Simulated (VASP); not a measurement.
# CaGaSiH: interstitial H from one void to a neighbouring one, part 3 of 4

How hard is this move in CaGaSiH: interstitial H from one void to a neighbouring one? Both ends are relaxed first, then a band of images between them. The start is a cell from a database of measured crystal structures.

VASP 6.6.1; PBEsol; plane waves and PAW (Ga, Ca_pv, Si, H).

So far. Step 2 (Relax the host): The run ended after 10 ionic steps, 0.026 eV below its first step, once forces and stress met EDIFFG = -0.02. Step 3 (Relax the start): The run ended after 7 ionic steps, 0.088 eV below its first step, once the forces on the free atoms met EDIFFG = -0.05.

## (4) Relax the end

The end state is relaxed in the same way, so that both ends share their errors.

INCAR reads:

```
SYSTEM = Ca4Ga4Si4H5
PREC = Normal
ENCUT = 280
EDIFF = 1E-05
NELM = 120
ISMEAR = 1
SIGMA = 0.15
LREAL = Auto
ALGO = Fast
GGA = PS
NBANDS = 49
LORBIT = 11
LWAVE = .FALSE.
LCHARG = .FALSE.
KPAR = 3
IBRION = 2
NSW = 60
ISIF = 2
EDIFFG = -0.05
POTIM = 0.4
MAXMIX = 40
ISYM = 0
```

POSCAR reads:

```
Ca4Ga4Si4H5
1.0
   -6.1183391399      3.5324247494      4.5828855085
    6.1183391399     -3.5324247494      4.5828855085
    2.0394463799      3.5324247494     -4.5828855085
Ga Ca Si H
4 4 4 5
Direct
    0.2767797260      0.2737380920      0.0011008593
    0.7747638925      0.7784363533     -0.0023958209
    0.7715825947      0.2733009582      0.4946481555
    0.2744317214      0.7741782363      0.5012910139
    0.8297748144      0.6601107577      0.4981326244
    0.3287807003      0.1616163417      0.5038025810
    0.3330459301      0.6652694962      0.0058239798
    0.8329108374      0.1631915708      0.0012064792
    0.3776844175      0.5470361105      0.5007304726
    0.8823247470      0.0493527574      0.4978371391
    0.8746703868      0.5441201718     -0.0064504782
    0.3824223953      0.0502936205      0.0050532748
    0.4721074794      0.4714742174      0.0018895011
    0.9703431959      0.9721283866      0.0032373696
    0.9679013101      0.4657723464      0.5038484760
    0.4668072894      0.9664206454      0.4998001971
    0.0833714927      0.9184426282      0.4980503577
```

KPOINTS reads:

```
Automatic mesh
0
Gamma
4 4 4
0 0 0
```

The projector-augmented-wave data sets are Ga, Ca_pv, Si and H (PBE family, release 64).

Launch:

```bash
$ mpirun -np 3 vasp_std
```

The program printed:

```text
[... set-up lines as in an earlier step ...]
 entering main loop
       N       E                     dE             d eps       ncg     rms          rms(c)
DAV:   1     0.526221700409E+03    0.52622E+03   -0.14432E+04  3931   0.117E+03
DAV:   2     0.418819732810E+02   -0.48434E+03   -0.46147E+03  3528   0.391E+02
DAV:   3    -0.608437194601E+02   -0.10273E+03   -0.98647E+02  4448   0.150E+02
DAV:   4    -0.673880242606E+02   -0.65443E+01   -0.64865E+01  5327   0.446E+01
DAV:   5    -0.675626404566E+02   -0.17462E+00   -0.17437E+00  5712   0.779E+00    0.110E+01
RMM:   6    -0.665930825201E+02    0.96956E+00   -0.91815E-01  4807   0.314E+00    0.627E+00
RMM:   7    -0.663232021111E+02    0.26988E+00   -0.12003E+00  4774   0.338E+00    0.983E-01
RMM:   8    -0.663143812694E+02    0.88208E-02   -0.87364E-02  4565   0.159E+00    0.388E-01
RMM:   9    -0.663152017946E+02   -0.82053E-03   -0.21269E-02  5143   0.654E-01    0.158E-01
RMM:  10    -0.663154625934E+02   -0.26080E-03   -0.31259E-03  5382   0.213E-01    0.108E-01
RMM:  11    -0.663155168297E+02   -0.54236E-04   -0.52488E-04  5375   0.863E-02    0.186E-02
RMM:  12    -0.663155214201E+02   -0.45904E-05   -0.12362E-04  4764   0.427E-02    0.121E-02
RMM:  13    -0.663155246716E+02   -0.32515E-05   -0.37224E-05  3361   0.232E-02
   1 F= -.66315525E+02 E0= -.66314434E+02  d E =-.663155E+02
 curvature:   0.00 expect dE= 0.000E+00 dE for cont linesearch  0.000E+00
 trial: gam= 0.00000 g(F)=  0.318E-01 g(S)=  0.000E+00 ort = 0.000E+00 (trialstep = 0.100E+01)
 search vector abs. value=  0.318E-01
 bond charge predicted
       N       E                     dE             d eps       ncg     rms          rms(c)
DAV:   1    -0.663353797063E+02   -0.19858E-01   -0.37534E-01  5528   0.398E+00    0.238E-01
RMM:   2    -0.663384291760E+02   -0.30495E-02   -0.36038E-02  4852   0.102E+00    0.870E-02
RMM:   3    -0.663392096638E+02   -0.78049E-03   -0.87818E-03  5021   0.393E-01    0.385E-02
RMM:   4    -0.663393173430E+02   -0.10768E-03   -0.12565E-03  5352   0.143E-01    0.344E-02
RMM:   5    -0.663393287791E+02   -0.11436E-04   -0.13274E-04  4683   0.465E-02    0.165E-02
WARNING in EDDRMM: call to ZHEGV failed, returncode =   6  3     29
RMM:   6    -0.663393291029E+02   -0.32377E-06   -0.35079E-05  3001   0.259E-02
   2 F= -.66339329E+02 E0= -.66338289E+02  d E =-.238044E-01
[...]
3 F= -.66347088E+02 E0= -.66346080E+02  d E =-.315629E-01
[...]
4 F= -.66352139E+02 E0= -.66351149E+02  d E =-.505150E-02
[...]
5 F= -.66355050E+02 E0= -.66354076E+02  d E =-.796264E-02
[...]
6 F= -.66355259E+02 E0= -.66354289E+02  d E =-.817179E-02
[...]
7 F= -.66357558E+02 E0= -.66356597E+02  d E =-.229822E-02
 trial-energy change:   -0.002298  1 .order   -0.002238   -0.002870   -0.001606
 step:   2.8877(harm=  3.5748)  dis= 0.01160  next Energy=   -66.358263 (dE=-0.300E-02)
 bond charge predicted
       N       E                     dE             d eps       ncg     rms          rms(c)
DAV:   1    -0.663573641487E+02    0.20302E-03   -0.88008E-02  5038   0.234E+00    0.681E-02
RMM:   2    -0.663580779017E+02   -0.71375E-03   -0.80048E-03  4625   0.529E-01    0.265E-02
RMM:   3    -0.663584468140E+02   -0.36891E-03   -0.32115E-03  5227   0.240E-01    0.132E-02
RMM:   4    -0.663585020597E+02   -0.55246E-04   -0.46196E-04  4386   0.787E-02    0.269E-02
RMM:   5    -0.663585065891E+02   -0.45293E-05   -0.42027E-05  2988   0.318E-02
   8 F= -.66358507E+02 E0= -.66357553E+02  d E =-.324720E-02
 curvature:  -2.23 expect dE=-0.921E-03 dE for cont linesearch -0.923E-04
 trial: gam= 0.06637 g(F)=  0.412E-03 g(S)=  0.000E+00 ort = 0.327E-03 (trialstep = 0.184E+01)
 search vector abs. value=  0.467E-03
 reached required accuracy - stopping structural energy minimisation
```

Run time: 4.6 min. Hardware: 3 MPI ranks of AMD EPYC 9R14 (Zen 4), shared host; peak memory 0.79 GiB.

Parts of OUTCAR (step 4):

```text
 Found     36 irreducible k-points:

   NELECT =      65.0000    total number of electrons

 E-fermi :   4.2912

 k-point     1 :       0.0000    0.0000    0.0000
  band No.  band energies     occupation
    ...
     29       2.3129      2.00000
     30       3.0487      2.00000
     31       3.4814      2.00000
     32       3.4984      2.00000
     33       3.5041      2.00000
     34       4.9118     -0.00000
     35       5.4715     -0.00000
     36       5.5606     -0.00000
     37       6.0374     -0.00000
     38       6.9939     -0.00000
    ...

 k-point     2 :       0.2500   -0.0000    0.0000
  band No.  band energies     occupation
    ...
     29       2.5551      2.00000
     30       2.9326      2.00000
     31       3.2192      2.00000
     32       3.2698      2.00000
     33       4.0645      2.05428
     34       5.6747     -0.00000
     35       5.8738     -0.00000
     36       6.0825     -0.00000
     37       6.1747     -0.00000
     38       6.7603     -0.00000
    ...

  Total        1.4961709      1.4905669      0.1700471     -0.0557994     -0.0379479      0.0520878
  in kB        9.0756465      9.0416535      1.0314912     -0.3384746     -0.2301886      0.3159603
  external PRESSURE =       6.3829304 kB  Pullay stress =       0.0000000 kB

 POSITION                                       TOTAL-FORCE (eV/Angst)
 -----------------------------------------------------------------------------------
      0.01062      0.01430      2.51534        -0.004110     -0.010852     -0.003156
      2.04038      3.51510      2.52349        -0.001051      0.022152      0.001179
     -2.04312      3.53727      2.49910        -0.010930      0.021364      0.003130
      4.07521      0.00568      2.50631        -0.006554     -0.004228      0.026018
     -0.00836      2.36099      4.55234        -0.010330      0.008702     -0.017856
      0.00395      2.35611     -0.00813        -0.003833      0.006039      0.001922
      2.04111     -1.17576      4.54864         0.001028     -0.012888     -0.007498
     -4.07002      2.35319      4.55545         0.003712      0.010347     -0.004253
      2.04562      1.17665      1.95512         0.003297     -0.017231      0.007306
     -4.08757      4.71722      1.96519         0.030523     -0.005925     -0.024032
     -2.03516      1.17651      6.55192        -0.016960      0.008954      0.008632
     -2.03994      1.18244      1.96510         0.004502      0.019045      0.009137
      2.03333      3.53249     -0.29346        -0.010058     -0.017824     -0.010200
      0.00519      0.01054      8.87960         0.002487      0.006796     -0.014882
     -2.04409      3.54319      4.28219        -0.003897     -0.011562     -0.037482
      4.08813     -0.00424      4.27892         0.007948     -0.004574      0.024410
      6.12986     -1.19942      2.29943         0.014227     -0.018319      0.037622
 -----------------------------------------------------------------------------------
    total drift:                                0.020771      0.043344      0.000262

  FREE ENERGIE OF THE ION-ELECTRON SYSTEM (eV)
  ---------------------------------------------------
  free  energy   TOTEN  =       -66.3585065891 eV

  energy  without entropy=      -66.3556465301  energy(sigma->0) =      -66.35755324

 total charge
# of ion       s       p       d       tot
------------------------------------------
    1        1.121   1.350   0.152   2.623
    2        1.121   1.351   0.153   2.625
    3        1.135   1.374   0.137   2.646
    4        1.122   1.356   0.152   2.630
    5        0.189   6.160   0.579   6.928
    6        0.190   6.163   0.588   6.941
    7        0.182   6.153   0.555   6.890
    8        0.182   6.153   0.555   6.889
    9        0.769   0.939   0.000   1.708
   10        0.775   0.911   0.000   1.686
   11        0.773   0.916   0.000   1.689
   12        0.773   0.917   0.000   1.690
   13        0.521   0.007   0.000   0.528
   14        0.520   0.007   0.000   0.527
   15        0.522   0.007   0.000   0.529
   16        0.521   0.007   0.000   0.528
   17        0.462   0.010   0.000   0.473
--------------------------------------------------
tot         10.878  33.782   2.870  47.530

[... 6 parts as in an earlier step ...]

[... 6 further parts left out ...]
```

Relaxation path:

```
step  energy less that of the first step (eV)  largest force (eV/Å)
   1                                   0.0000                0.4292
   2                                  -0.0238                0.2032
   3                                  -0.0316                0.1498
   4                                  -0.0366                0.1081
   5                                  -0.0395                0.0958
   6                                  -0.0397                0.1244
   7                                  -0.0420                0.0618
   8                                  -0.0430                0.0442
```

The atoms that moved most (Å):

```csv
atom,dx,dy,dz,length
Ca6,-0.001,-0.014,0.053,0.055
Si11,0.000,0.032,0.020,0.038
Ga3,-0.003,0.030,-0.023,0.038
Ca8,0.025,-0.017,-0.004,0.030
Si10,-0.006,0.016,-0.023,0.029
Ga2,-0.017,0.004,-0.023,0.028
H13,-0.006,-0.009,-0.026,0.028
Ga1,0.027,0.000,-0.003,0.027
```

The relaxed structure:

```xyz
17
Lattice="-6.1183 3.5324 4.5829 6.1183 -3.5324 4.5829 2.0394 3.5324 -4.5829" Properties=species:S:1:pos:R:3 pbc="T T T"
Ga    0.0106    0.0143    2.5153
Ga    0.0009   -0.0173    7.1064
Ga   -2.0431    3.5373    2.4991
Ga    4.0752    0.0057    2.5063
Ca   -0.0084    2.3610    4.5523
Ca    0.0039    2.3561   -0.0081
Ca    2.0411   -1.1758    4.5486
Ca   -4.0700    2.3532    4.5554
Si    2.0456    1.1767    1.9551
Si   -4.0876    4.7172    1.9652
Si   -2.0352    1.1765    6.5519
Si   -2.0399    1.1824    1.9651
H    -0.0061    0.0001    4.2894
H     0.0052    0.0105    8.8796
H    -2.0441    3.5432    4.2822
H     4.0881   -0.0042    4.2789
H     6.1299   -1.1994    2.2994
```

Numbers from this step:

| Property | Result |
| --- | --- |
| electronic cycles | 53 |
| free energy (TOTEN) | -66.3585 eV |
| energy at zero smearing | -66.3576 eV |
| Fermi energy | 4.291 eV |

The run ended after 8 ionic steps, 0.043 eV below its first step, once the forces on the free atoms met EDIFFG = -0.05.

(Part 3 of 4 ends here.)

[Lines on the potential files, build, host, timing and source positions are cut from VASP's logs without a mark.]

[Logs are printed without paths, hosts, clocks, repeated set-up lines and the standing remarks that a program may print on its own settings, such as how far it seeks lower states.]

[Hosts, paths, dates, database ids (printed as entryN), source tags and the programs' standing remarks are cut or masked in the printed files.]

[Runs that stopped without an error message from VASP are left out.]
